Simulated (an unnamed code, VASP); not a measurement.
# P2S5 (P-1): VASP beside the unnamed code, part 3 of 3

One calculation is typed for both programs; each brings its own data sets. How far apart do they land? Of the first pair: The structure shown is the start of the unnamed-code relaxation below; VASP solves that cell, so the two are compared at the walk's first step.

VASP 6.6.1 and the unnamed code.

So far. Step 3 (VASP: single point, PBE, start cell, pair 1): The run ends at a pressure of 1.73 GPa, with forces up to 0.44 eV/Å.

## (6) VASP: single point, PBE, relaxed cell, pair 2

Level of this step: PBE; plane waves and PAW (P, S) (VASP).

The same cell, functional, mesh and smearing now go to VASP, with its own data sets.

Contents of INCAR:

```
SYSTEM = P2S5
PREC = Accurate
ENCUT = 500
EDIFF = 1E-06
NELM = 120
ISMEAR = -1
SIGMA = 0.01
LREAL = .FALSE.
ALGO = Normal
GGA = PE
NBANDS = 100
LORBIT = 11
LWAVE = .FALSE.
LCHARG = .FALSE.
ISIF = 2
LASPH = .TRUE.
GGA_COMPAT = .FALSE.
EFERMI = MIDGAP
KPAR = 4
```

Contents of POSCAR:

```
P2S5
1.0
   10.0265806402      0.0226170125      0.3910598046
   -3.3136649105      9.5380429331     -0.1807704118
   -1.5719877493     -1.2128362534     10.1021281197
P S
8 20
Direct
    0.2271195963      0.0872028236      0.7723742797
    0.7728804037      0.9127971764      0.2276257203
    0.9193577533      0.1757746413      0.7553229016
    0.0806422467      0.8242253587      0.2446770984
    0.2332527406      0.4142680786      0.6869696768
    0.7667472594      0.5857319214      0.3130303232
    0.2009912509      0.3399379373      0.0076614620
    0.7990087491      0.6600620627      0.9923385380
    0.3000494658      0.9348673159      0.7419146441
    0.6999505342      0.0651326841      0.2580853559
    0.0017164759      0.0091012731      0.7228070383
    0.9982835241      0.9908987269      0.2771929617
    0.3150680514      0.2473754497      0.6539571889
    0.6849319486      0.7526245503      0.3460428111
    0.2827201553      0.1729657785      0.9740167889
    0.7172798447      0.8270342215      0.0259832111
    0.7148182129      0.1039220877      0.7107919495
    0.2851817871      0.8960779123      0.2892080505
    0.0080306384      0.3356227513      0.6367975609
    0.9919693616      0.6643772487      0.3632024391
    0.9757447551      0.2614822936      0.9569556312
    0.0242552449      0.7385177064      0.0430443688
    0.3128416028      0.5598424932      0.5795177741
    0.6871583972      0.4401575068      0.4204822259
    0.2889057303      0.4996903017      0.8886752862
    0.7110942697      0.5003096983      0.1113247138
    0.2513139998      0.4171765396      0.1907930012
    0.7486860002      0.5828234604      0.8092069988
```

Contents of KPOINTS:

```
Automatic mesh
0
Gamma
3 3 3
0 0 0
```

PAW data sets: P and S (PBE family, release 64).

Started as:

```bash
$ mpirun -np 4 vasp_std
```

Log:

```text
[banner, memory and clock lines left out]
running    4 mpi-ranks, on    1 nodes
[...]
[... a notice as in an earlier step ...]

 LDA part: xc-table for (Slater+PW92), standard interpolation
 POSCAR, INCAR and KPOINTS ok, starting setup
[...]
entering main loop
       N       E                     dE             d eps       ncg     rms          rms(c)
DAV:   1     0.107255561217E+04    0.10726E+04   -0.61677E+04  2800   0.126E+03
DAV:   2    -0.105462604171E+02   -0.10831E+04   -0.10540E+04  3692   0.237E+02
DAV:   3    -0.131454254849E+03   -0.12091E+03   -0.11995E+03  3256   0.876E+01
DAV:   4    -0.135282275317E+03   -0.38280E+01   -0.38018E+01  3760   0.172E+01
[...]
DAV:  16    -0.130565347815E+03    0.16173E-05   -0.12342E-05  3248   0.110E-02    0.158E-02
DAV:  17    -0.130565346725E+03    0.10898E-05   -0.11026E-05  3136   0.817E-03    0.225E-02
DAV:  18    -0.130565347272E+03   -0.54683E-06   -0.18708E-06  2072   0.378E-03
   1 F= -.13056535E+03 E0= -.13056535E+03  d E =0.000000E+00
```

OUTCAR, selected parts (step 6):

```text
  Total       -1.8844734     -1.9031610     -1.8243187      0.0026818      0.0175062      0.0458179
  in kB       -3.1058939     -3.1366938     -3.0067499      0.0044200      0.0288528      0.0755147
  external PRESSURE =      -3.0831126 kB  Pullay stress =       0.0000000 kB

 POSITION                                       TOTAL-FORCE (eV/Angst)
 -----------------------------------------------------------------------------------
      0.77411     -0.09988      7.87568         0.050887     -0.061669     -0.015945
      4.36682      8.44771      2.43674        -0.050887      0.061669      0.015945
      7.44820      0.78126      7.95812        -0.070741     -0.031899     -0.027107
     -2.30727      7.56657      2.35430         0.070741      0.031899      0.027107
     -0.11393      3.12340      6.95618         0.021742      0.061931     -0.048944
      5.25485      5.22442      3.35623        -0.021742     -0.061931      0.048944
      0.87677      3.23760      0.09455         0.001208      0.022850      0.080941
      4.26416      5.11023     10.21787        -0.001208     -0.022850     -0.080941
     -1.25565      8.02377      7.44326        -0.084347      0.093193      0.016055
      6.39658      0.32405      2.86916         0.084347     -0.093193     -0.016055
     -1.14919     -0.78980      7.30092         0.012430      0.070131      0.025731
      6.29012      9.13762      3.01150        -0.012430     -0.070131     -0.025731
      1.31132      1.57346      6.68485        -0.059510     -0.000081      0.041694
      3.82960      6.77436      3.62757         0.059510      0.000081     -0.041694
[...]
-----------------------------------------------------------------------------------
    total drift:                               -0.000000      0.000000     -0.000000

  FREE ENERGIE OF THE ION-ELECTRON SYSTEM (eV)
  ---------------------------------------------------
  free  energy   TOTEN  =      -130.5653472719 eV

  energy  without entropy=     -130.5653472719  energy(sigma->0) =     -130.56534727

[... 1 part as in an earlier step ...]

[... 2 further parts left out ...]
[key lines of the parts left out:]
E-fermi :   0.7606
```

The run ends at a pressure of -0.31 GPa, with forces up to 0.13 eV/Å.

## (7) Comparison

What differs besides the data sets and the points named for the pairs above, as far as they apply: the cutoff is 420 eV in the unnamed code and 500 eV in VASP; the unnamed code's pressure holds a Pulay correction, VASP's none. Total energies have different zeros and are not compared.

Both answers:

```tsv
quantity	unnamed code	VASP	difference
pressure (GPa)	0.01	-0.31	+0.31
gap on the k mesh (eV)	2.642	2.673	-0.031
```

Forces on 7 of the 28 atoms, those with the largest forces and the largest differences (eV/Å; atoms numbered as in POSCAR):

```tsv
atom	unnamed code x, y, z	VASP x, y, z
S10	-0.002, 0.001, 0.001	0.084, -0.093, -0.016
S17	-0.001, 0.001, 0.002	0.116, 0.043, 0.037
S18	0.001, -0.001, -0.002	-0.116, -0.043, -0.037
S23	0.000, 0.000, 0.001	-0.033, -0.101, 0.073
S24	0.000, 0.000, -0.001	0.033, 0.101, -0.073
S27	0.000, -0.002, -0.007	0.003, -0.037, -0.130
S28	0.000, 0.002, 0.007	-0.003, 0.037, 0.130
```

The forces differ by 56 meV/Å r.m.s., where the r.m.s. force is 0.003 eV/Å in the unnamed code and 0.055 eV/Å in VASP: the atoms lie near their places of rest in the unnamed code, so a percentage would say little (all taken over all components). A gap on the mesh is an upper bound, since the band edges may lie between its points.

## (8) What came out

| Property | Result |
| --- | --- |
| r.m.s. force difference (single point, PBE, start cell, pair 1) | 61 meV/Å |
| r.m.s. force difference (single point, PBE, relaxed cell, pair 2) | 56 meV/Å |

What this shows: The r.m.s. force difference is 61 meV/Å (single point, PBE, start cell, pair 1), beyond the 12 meV/Å picked in this series as the mark of a large difference. What causes the difference of the single point, PBE, start cell, pair 1 pair stays open here. What causes the difference of the single point, PBE, relaxed cell, pair 2 pair stays open here. How closely two codes agree says nothing of how well the functional describes the real material.

[Lines on the potential files, build, host, timing and source positions are cut from VASP's logs without a mark.]

[Logs are printed without paths, hosts, clocks, repeated set-up lines and the standing remarks that a program may print on its own settings, such as how far it seeks lower states.]

[Hosts, paths, dates, database ids (printed as entryN), source tags and the programs' standing remarks are cut or masked in the printed files.]

[VASP runs that did not converge can be left out without a line of their own.]
